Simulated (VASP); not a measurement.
# LaSi3Rh (I4mm) in VASP: further runs

Runs on LaSi3Rh. Level: PBEsol. Tasks: single point.

All numbers are computed with VASP 6.6.1; they aren't measurements. Logs are shortened: lines on timing, memory, paths and dates and some standing lists are left out, and cuts for length are marked.

## 1. The cell of the first run

It takes space group I4mm (No. 107, tetragonal). Conventional cell: a = 4.122 Å, b = 4.122 Å, c = 9.529 Å, α = 90.00°, β = 90.00°, γ = 90.00°. La (site symmetry 4mm) has 13 Si at 3.03 to 3.93 Å and 5 Rh at 3.27 to 3.29 Å and 4 La at 4.12 Å within 4.2 Å. Si (site symmetry 4mm) has 1 Rh at 2.31 Å and 4 Si at 2.51 Å and 4 La at 3.03 Å within 3.1 Å. Within 3.1 Å of Si (site symmetry 2mm) lie 2 Rh at 2.30 Å and 6 Si at 2.51 to 2.91 Å and 2 La at 3.06 Å. Within 3.0 Å of Rh (site symmetry 4mm) lie 5 Si at 2.30 to 2.31 Å.

## 2. Single point, PBEsol

INCAR reads:

```
PREC     = Accurate       # precision mode
ENCUT    = 520            # plane-wave cutoff, eV
EDIFF    = 1E-7           # SCF threshold, eV
ISMEAR   = 1              # smearing method
SIGMA    = 0.1            # smearing width, eV
LREAL    = False          # projectors in reciprocal space
LASPH    = True           # aspherical terms in the spheres
NELM     = 100            # most SCF steps
ALGO     = Normal         # electronic algorithm
ISIF     = 2              # what is computed and relaxed
LWAVE    = False          # write WAVECAR
LCHARG   = False          # write CHGCAR
GGA      = PS             # functional
NBANDS   = 27             # bands
```

KPOINTS reads:

```
Automatic mesh
0
Gamma
  9 9 9
```

POSCAR reads:

```
LaSi3Rh
1.0
   -2.0611922853      2.0611922853      4.7643345909
    2.0611922853     -2.0611922853      4.7643345909
    2.0611922853      2.0611922853     -4.7643345909
La Si Rh
1 3 1
Direct
    0.9994988900      0.9994988900      0.0000000000
    0.4119316800      0.4119316800      0.0000000000
    0.2620189200      0.7620189200      0.5000000000
    0.7620189200      0.2620189200      0.5000000000
    0.6545305800      0.6545305800      0.0000000000
```

Potentials or basis: VASP PAW PBE potentials, release 64 (La, Si, Rh_pv).

Started as:

```bash
> cat potpaw_PBE.64/La/POTCAR potpaw_PBE.64/Si/POTCAR potpaw_PBE.64/Rh_pv/POTCAR > POTCAR
> mpirun -np 1 vasp_std > vasp.out
```

OUTCAR:

```text
PREC = Accurate
   ENCUT = 520
   EDIFF = 1E-7
   ISMEAR = 1
   LREAL = False
   LASPH = True
   NELM = 100
   ISIF = 2
   GGA = PS

 ion  position               nearest neighbor table
   1  0.999  0.999  0.000-   2 3.03   2 3.03   2 3.03   2 3.03   4 3.06   4 3.06   3 3.06   3 3.06
                             4 3.24   3 3.24   4 3.24   3 3.24   5 3.27   5 3.27   5 3.27   5 3.27
   2  0.412  0.412  0.000-   5 2.31   4 2.51   3 2.51   3 2.51   4 2.51   1 3.03   1 3.03   1 3.03
                             1 3.03
   3  0.262  0.762  0.500-   5 2.30   5 2.30   2 2.51   2 2.51   4 2.91   4 2.91   4 2.91   4 2.91
                             1 3.06   1 3.06   1 3.24   1 3.24
   4  0.762  0.262  0.500-   5 2.30   5 2.30   2 2.51   2 2.51   3 2.91   3 2.91   3 2.91   3 2.91
                             1 3.06   1 3.06   1 3.24   1 3.24
   5  0.655  0.655  0.000-   3 2.30   4 2.30   3 2.30   4 2.30   2 2.31   1 3.27   1 3.27   1 3.27
                             1 3.27   1 3.29

  LATTYP: Found a body centered tetragonal cell.
 ALAT       =     4.1223845706
 C/A-ratio  =     2.3114459650

  Lattice vectors:

 A1 = (  -2.0611922853,   2.0611922853,   4.7643345909)
 A2 = (   2.0611922853,  -2.0611922853,   4.7643345909)
 A3 = (   2.0611922853,   2.0611922853,  -4.7643345909)

Analysis of symmetry for initial positions (statically):
=====================================================================
 Subroutine PRICEL returns:
 Original cell was already a primitive cell.

 Routine SETGRP: Setting up the symmetry group for a
 body centered tetragonal supercell.

 Subroutine GETGRP returns: Found  8 space group operations
 (whereof  8 operations were pure point group operations)
 out of a pool of 16 trial point group operations.

The static configuration has the point symmetry C_4v.

Analysis of symmetry for dynamics (positions and initial velocities):
=====================================================================
 Subroutine PRICEL returns:
 Original cell was already a primitive cell.

 Routine SETGRP: Setting up the symmetry group for a
 body centered tetragonal supercell.

 Subroutine GETGRP returns: Found  8 space group operations
 (whereof  8 operations were pure point group operations)
 out of a pool of 16 trial point group operations.

The dynamic configuration has the point symmetry C_4v.

 Subroutine INISYM returns: Found  8 space group operations
 (whereof  8 operations are pure point group operations),
 and found     1 'primitive' translations

----------------------------------------------------------------------------------------

                                     Primitive cell

[... 102 lines left out ...]
   ISIF   =      2    stress and relaxation
   ISYM   =      2    0-nonsym 1-usesym 2-fastsym
   POTIM  = 0.5000    time-step for ionic-motion
   TEBEG  =    0.0;   TEEND  =   0.0 temperature during run
   PSTRESS=    0.0 pullay stress
   NELECT =      38.0000    total number of electrons
   NUPDOWN=      -1.0000    fix difference up-down
   EMIN   =  10.00;   EMAX   =-10.00  energy-range for DOS
   EFERMI =   0.00;   METHOD = LEGACY
   ISMEAR =     1;   SIGMA  =   0.10  broadening in eV -4-tet -1-fermi 0-gaus
   EFERMI_NEDOS =   21; number of points for ismear=-14 and -15
   IALGO  =     38    algorithm
   IMIX   =      4    mixing-type and parameters
     AMIX     =   0.40;   BMIX     =  1.00
     AMIX_MAG =   1.60;   BMIX_MAG =  1.00
  volume/ion in A,a.u.               =      16.19       109.28
  Fermi-wavevector in a.u.,A,eV,Ry     =   1.272242  2.404188 22.022374  1.618599
  Thomas-Fermi vector in A             =   2.405131
   LORBIT       =      0    0 simple, 1 ext, 2 COOP (PROOUT), +10 PAW based schemes
   GGA     = PS    functional components
   LHFCALC =     F    Hartree Fock is set to
   AEXX    =    0.0000 exact exchange contribution
   IVDW    =     0    specifies the selected vdW correction
   LEPSILON=     F    determine dielectric tensor
   LRPA    =     F    only Hartree local field effects (RPA)
 non-spin polarized calculation
 Methfessel and Paxton  Order N= 1 SIGMA  =   0.10
  energy-cutoff  :      520.00
  volume of cell :       80.97
 maximum number of plane-waves:      2201
 NGX is ok and might be reduce to    42
   NGX = 21   NGY = 21   NGZ = 21

 number of electron      37.9999998 magnetization

 Free energy of the ion-electron system (eV)
  ---------------------------------------------------
  ext. energy  EPLUGINS =         0.00000000
  ---------------------------------------------------
  free energy    TOTEN  =       -35.01024470 eV

  energy without entropy =      -35.01134626  energy(sigma->0) =      -35.01061189

 E-fermi :  11.0708     XC(G=0): -11.7727

 val. band max:       11.0635572567   @ k =   0.3333   0.1111   0.0000
 cond. band min:      11.0818273851   @ k =  -0.1111   0.1111   0.0000
 fundamental gap:      0.0182701283
 Fermi energy:        11.0708002734

 k-point     1 :       0.0000    0.0000    0.0000
  band No.  band energies     occupation
      1     -35.8064      2.00000
      2     -35.8064      2.00000
      3     -35.7933      2.00000
      4     -20.9075      2.00000
      5      -5.0921      2.00000
      6      -4.7024      2.00000
[... 709 lines left out ...]
     26      14.0627      0.00000
     27      14.5278      0.00000

 [... further k-points ...]

------------------------ aborting loop because EDIFF is reached ----------------------------------------

  FORCE on cell =-STRESS in cart. coord.  units (eV):
  Direction    XX          YY          ZZ          XY          YZ          ZX
  --------------------------------------------------------------------------------------
  -------------------------------------------------------------------------------------
  Total        6.7362471      6.7362471      7.0860586      0.0000000      0.0000000      0.0000000
  in kB      133.2997490    133.2997490    140.2219679      0.0000000      0.0000000      0.0000000
  external PRESSURE =     135.6071553 kB  Pullay stress =       0.0000000 kB

 VOLUME and BASIS-vectors are now :
 -----------------------------------------------------------------------------
  energy-cutoff  :      520.00
  volume of cell :       80.97
      direct lattice vectors                 reciprocal lattice vectors
    -2.061192285  2.061192285  4.764334591     0.000000000  0.242578047  0.104946450
     2.061192285 -2.061192285  4.764334591     0.242578047  0.000000000  0.104946450
     2.061192285  2.061192285 -4.764334591     0.242578047  0.242578047  0.000000000

 POSITION                                       TOTAL-FORCE (eV/Angst)
 -----------------------------------------------------------------------------------
      0.00000      0.00000      9.52389        -0.000000     -0.000000      0.224958
      0.00000      0.00000      3.92516         0.000000      0.000000     -0.196870
      2.06119     -0.00000      2.49669         0.000000      0.000000      0.267944
     -0.00000      2.06119      2.49669         0.000000      0.000000      0.267944
      0.00000      0.00000      6.23681        -0.000000     -0.000000     -0.563976
 -----------------------------------------------------------------------------------
    total drift:                               -0.000001     -0.000001      0.000240

  FREE ENERGIE OF THE ION-ELECTRON SYSTEM (eV)
  ---------------------------------------------------
  free  energy   TOTEN  =       -35.0102446968 eV

  energy  without entropy=      -35.0113462649  energy(sigma->0) =      -35.01061189
```

Wall time 7.9 min (1 thread of Oxide Virtual Turin-like, shared host); peak memory 0.36 GiB.

Results:

```yaml
Free_energy: -35.0102 eV
Pressure: 13.6 GPa
Largest_force: 0.564 eV/Å
Band_gap_on_the_k_mesh: zero (bands 19 and 20 overlap by 1.75 eV)
```

Forces in eV/Å, atoms in the order of the input:
```
La   0.000  0.000  0.225
Si   0.000  0.000 -0.197
Si   0.000  0.000  0.268
Si   0.000  0.000  0.268
Rh   0.000  0.000 -0.564
```

Caveat: the cell stands under pressure; the PAW data sets were made with another functional, which shifts forces and pressure a little; spin-orbit coupling is left out, which moves the levels of the heavy elements.

## 3. Single point, PBEsol

This run uses another cell than the first one, of 16.64 Å³/atom.

INCAR reads:

```
PREC = Accurate
ENCUT = 520
EDIFF = 1E-6
ISMEAR = 1
SIGMA = 0.1
LREAL = False
LASPH = True
NELM = 100
ALGO = Normal
ISIF = 2
LWAVE = False
LCHARG = False
GGA = PS
NBANDS = 27
```

KPOINTS reads:

```
regular mesh
0
Gamma
  9 9 9
```

POSCAR, as its differences from that of step 2:

```diff
@@ -2,5 +2,5 @@
 1.0
-   -2.0611922853      2.0611922853      4.7643345909
-    2.0611922853     -2.0611922853      4.7643345909
-    2.0611922853      2.0611922853     -4.7643345909
+   -2.0801033626      2.0801033626      4.8080465242
+    2.0801033626     -2.0801033626      4.8080465242
+    2.0801033626      2.0801033626     -4.8080465242
 La Si Rh
```

Potentials or basis: VASP PAW PBE potentials, release 64 (La, Si, Rh_pv).

Started as:

```bash
> cat potpaw_PBE.64/La/POTCAR potpaw_PBE.64/Si/POTCAR potpaw_PBE.64/Rh_pv/POTCAR > POTCAR
> mpirun -np 1 vasp_std > vasp.out
```

It took 7.5 min on 1 thread of Oxide Virtual Turin-like, shared host; peak memory 0.36 GiB.

The run converged. Its results:

| Property | Result |
| --- | --- |
| Free energy | -35.1655 eV |
| Pressure | 8.6 GPa |
| Largest force | 0.401 eV/Å |
| Band gap on the k mesh | zero (bands 19 and 20 overlap by 1.71 eV) |

Forces on the atoms (eV/Å):
```
La   0.000  0.000  0.164
Si   0.000  0.000 -0.108
Si   0.000  0.000  0.173
Si   0.000  0.000  0.173
Rh   0.000  0.000 -0.401
```

Stress tensor (GPa, compression positive):
```
8.49 0.00 0.00
0.00 8.49 0.00
0.00 0.00 8.86
```

Levels at points of the mesh, in eV from the Fermi level:
```tsv
k point	band 17	band 18	band 19	band 20	band 21	band 22
(0.00, 0.00, 0.00)	-1.90	-1.90	0.30	0.30	1.32	1.60
```

Caveat: the cell stands under pressure; the PAW data sets were made with another functional, which shifts forces and pressure a little; spin-orbit coupling is left out, which moves the levels of the heavy elements.

## 4. Single point, PBEsol

This run uses another cell than the first one, of 17.09 Å³/atom.

INCAR reads:

```
ALGO = Normal ; EDIFF = 1E-6
ENCUT = 520 ; GGA = PS
ISIF = 2 ; ISMEAR = 1
LASPH = True ; LCHARG = False
LREAL = False ; LWAVE = False
NBANDS = 27 ; NELM = 80
PREC = Accurate ; SIGMA = 0.1
```

KPOINTS reads:

```
k-points
0
Gamma
  9 9 9
```

POSCAR, as its differences from that of step 3:

```diff
@@ -2,5 +2,5 @@
 1.0
-   -2.0801033626      2.0801033626      4.8080465242
-    2.0801033626     -2.0801033626      4.8080465242
-    2.0801033626      2.0801033626     -4.8080465242
+   -2.0986766969      2.0986766969      4.8509777826
+    2.0986766969     -2.0986766969      4.8509777826
+    2.0986766969      2.0986766969     -4.8509777826
 La Si Rh
```

Potentials or basis: VASP PAW PBE potentials, release 64 (La, Si, Rh_pv).

Started as:

```bash
> cat potpaw_PBE.64/La/POTCAR potpaw_PBE.64/Si/POTCAR potpaw_PBE.64/Rh_pv/POTCAR > POTCAR
> mpirun -np 1 vasp_std > vasp.out
```

OUTCAR:

```text
EDIFF = 1E-6
   ENCUT = 520
   GGA = PS
   ISIF = 2
   ISMEAR = 1
   LASPH = True
   LREAL = False
   NELM = 80
   PREC = Accurate

 ion  position               nearest neighbor table
   1  0.999  0.999  0.000-   2 3.09   2 3.09   2 3.09   2 3.09   4 3.12   4 3.12   3 3.12   3 3.12
                             4 3.30   3 3.30   4 3.30   3 3.30   5 3.33   5 3.33   5 3.33   5 3.33
   2  0.412  0.412  0.000-   5 2.35   4 2.55   3 2.55   3 2.55   4 2.55   1 3.09   1 3.09   1 3.09
                             1 3.09
   3  0.262  0.762  0.500-   5 2.34   5 2.34   2 2.55   2 2.55   4 2.97   4 2.97   4 2.97   4 2.97
                             1 3.12   1 3.12   1 3.30   1 3.30
   4  0.762  0.262  0.500-   5 2.34   5 2.34   2 2.55   2 2.55   3 2.97   3 2.97   3 2.97   3 2.97
                             1 3.12   1 3.12   1 3.30   1 3.30
   5  0.655  0.655  0.000-   3 2.34   4 2.34   3 2.34   4 2.34   2 2.35   1 3.33   1 3.33   1 3.33
                             1 3.33   1 3.35

  LATTYP: Found a body centered tetragonal cell.
 ALAT       =     4.1973533938
 C/A-ratio  =     2.3114459649

  Lattice vectors:

 A1 = (  -2.0986766969,   2.0986766969,   4.8509777826)
 A2 = (   2.0986766969,  -2.0986766969,   4.8509777826)
 A3 = (   2.0986766969,   2.0986766969,  -4.8509777826)

Analysis of symmetry for initial positions (statically):
=====================================================================
 Subroutine PRICEL returns:
 Original cell was already a primitive cell.

 Routine SETGRP: Setting up the symmetry group for a
 body centered tetragonal supercell.

 Subroutine GETGRP returns: Found  8 space group operations
 (whereof  8 operations were pure point group operations)
 out of a pool of 16 trial point group operations.

The static configuration has the point symmetry C_4v.

Analysis of symmetry for dynamics (positions and initial velocities):
=====================================================================
 Subroutine PRICEL returns:
 Original cell was already a primitive cell.
[... 135 lines left out ...]
  volume/ion in A,a.u.               =      17.09       115.35
  Fermi-wavevector in a.u.,A,eV,Ry     =   1.249518  2.361247 21.242717  1.561296
  Thomas-Fermi vector in A             =   2.383555
   LORBIT       =      0    0 simple, 1 ext, 2 COOP (PROOUT), +10 PAW based schemes
   GGA     = PS    functional components
   LHFCALC =     F    Hartree Fock is set to
   AEXX    =    0.0000 exact exchange contribution
   IVDW    =     0    specifies the selected vdW correction
   LEPSILON=     F    determine dielectric tensor
   LRPA    =     F    only Hartree local field effects (RPA)
 non-spin polarized calculation
 Methfessel and Paxton  Order N= 1 SIGMA  =   0.10
  energy-cutoff  :      520.00
  volume of cell :       85.46
 maximum number of plane-waves:      2322
   NGX = 21   NGY = 21   NGZ = 21

 number of electron      38.0000004 magnetization

 Free energy of the ion-electron system (eV)
  ---------------------------------------------------
  ext. energy  EPLUGINS =         0.00000000
  ---------------------------------------------------
  free energy    TOTEN  =       -35.25589532 eV

  energy without entropy =      -35.25641493  energy(sigma->0) =      -35.25606852

 E-fermi :  10.3435     XC(G=0): -11.5208

 val. band max:       10.3044964430   @ k =  -0.4444   0.4444   0.3333
 cond. band min:      10.3517785357   @ k =   0.3333   0.1111   0.0000
 fundamental gap:      0.0472820927
 Fermi energy:        10.3434575164

 k-point     1 :       0.0000    0.0000    0.0000
  band No.  band energies     occupation
      1     -36.3914      2.00000
      2     -36.3914      2.00000
      3     -36.3747      2.00000
      4     -21.7889      2.00000
      5      -5.8640      2.00000
      6      -5.5460      2.00000
[... 709 lines left out ...]
     26      13.1342      0.00000
     27      13.5773      0.00000

 [... further k-points ...]

------------------------ aborting loop because EDIFF is reached ----------------------------------------

  FORCE on cell =-STRESS in cart. coord.  units (eV):
  Direction    XX          YY          ZZ          XY          YZ          ZX
  --------------------------------------------------------------------------------------
  -------------------------------------------------------------------------------------
  Total        2.2792438      2.2792438      2.3343311      0.0000000     -0.0000000      0.0000000
  in kB       42.7288312     42.7288312     43.7615490      0.0000000     -0.0000000      0.0000000
  external PRESSURE =      43.0730704 kB  Pullay stress =       0.0000000 kB

 VOLUME and BASIS-vectors are now :
 -----------------------------------------------------------------------------
  energy-cutoff  :      520.00
  volume of cell :       85.46
      direct lattice vectors                 reciprocal lattice vectors
    -2.098676697  2.098676697  4.850977783     0.000000000  0.238245367  0.103072004
     2.098676697 -2.098676697  4.850977783     0.238245367  0.000000000  0.103072004
     2.098676697  2.098676697 -4.850977783     0.238245367  0.238245367  0.000000000

 POSITION                                       TOTAL-FORCE (eV/Angst)
 -----------------------------------------------------------------------------------
      0.00000      0.00000      9.69709         0.000000      0.000000      0.107919
      0.00000      0.00000      3.99654         0.000000      0.000000     -0.027938
      2.09868      0.00000      2.54210        -0.000000      0.000000      0.087110
      0.00000      2.09868      2.54210         0.000000     -0.000000      0.087110
      0.00000      0.00000      6.35023         0.000000      0.000000     -0.254201
 -----------------------------------------------------------------------------------
    total drift:                               -0.000000     -0.000000     -0.000241

  FREE ENERGIE OF THE ION-ELECTRON SYSTEM (eV)
  ---------------------------------------------------
  free  energy   TOTEN  =       -35.2558953210 eV

  energy  without entropy=      -35.2564149275  energy(sigma->0) =      -35.25606852
```

Wall time 6.6 min (1 thread of Oxide Virtual Turin-like, shared host); peak memory 0.37 GiB.

What came out:

| Item | Value |
| --- | --- |
| Free energy | -35.2559 eV |
| Pressure | 4.3 GPa |
| Largest force | 0.254 eV/Å |
| Band gap on the k mesh | zero (bands 19 and 20 overlap by 1.67 eV) |

Forces on the atoms (eV/Å):
```
La   0.000  0.000  0.108
Si   0.000  0.000 -0.028
Si   0.000  0.000  0.087
Si   0.000  0.000  0.087
Rh   0.000  0.000 -0.254
```

Stress tensor (GPa, compression positive):
```
4.27 0.00 0.00
0.00 4.27 0.00
0.00 0.00 4.38
```

Levels at points of the mesh, in eV from the Fermi level:
```csv
k point,band 15,band 16,band 17,band 18,band 19,band 20,band 21,band 22,band 23,band 24
"(0.00, 0.00, 0.00)",-3.19,-2.70,-1.84,-1.84,0.29,0.29,1.27,1.53,2.29,2.52
```

Caveat: the cell stands under pressure; the PAW data sets were made with another functional, which shifts forces and pressure a little; spin-orbit coupling is left out, which moves the levels of the heavy elements.

[end of part 1 of 2]

The gap in the log of VASP goes by the Fermi energy; the results here count the filled bands.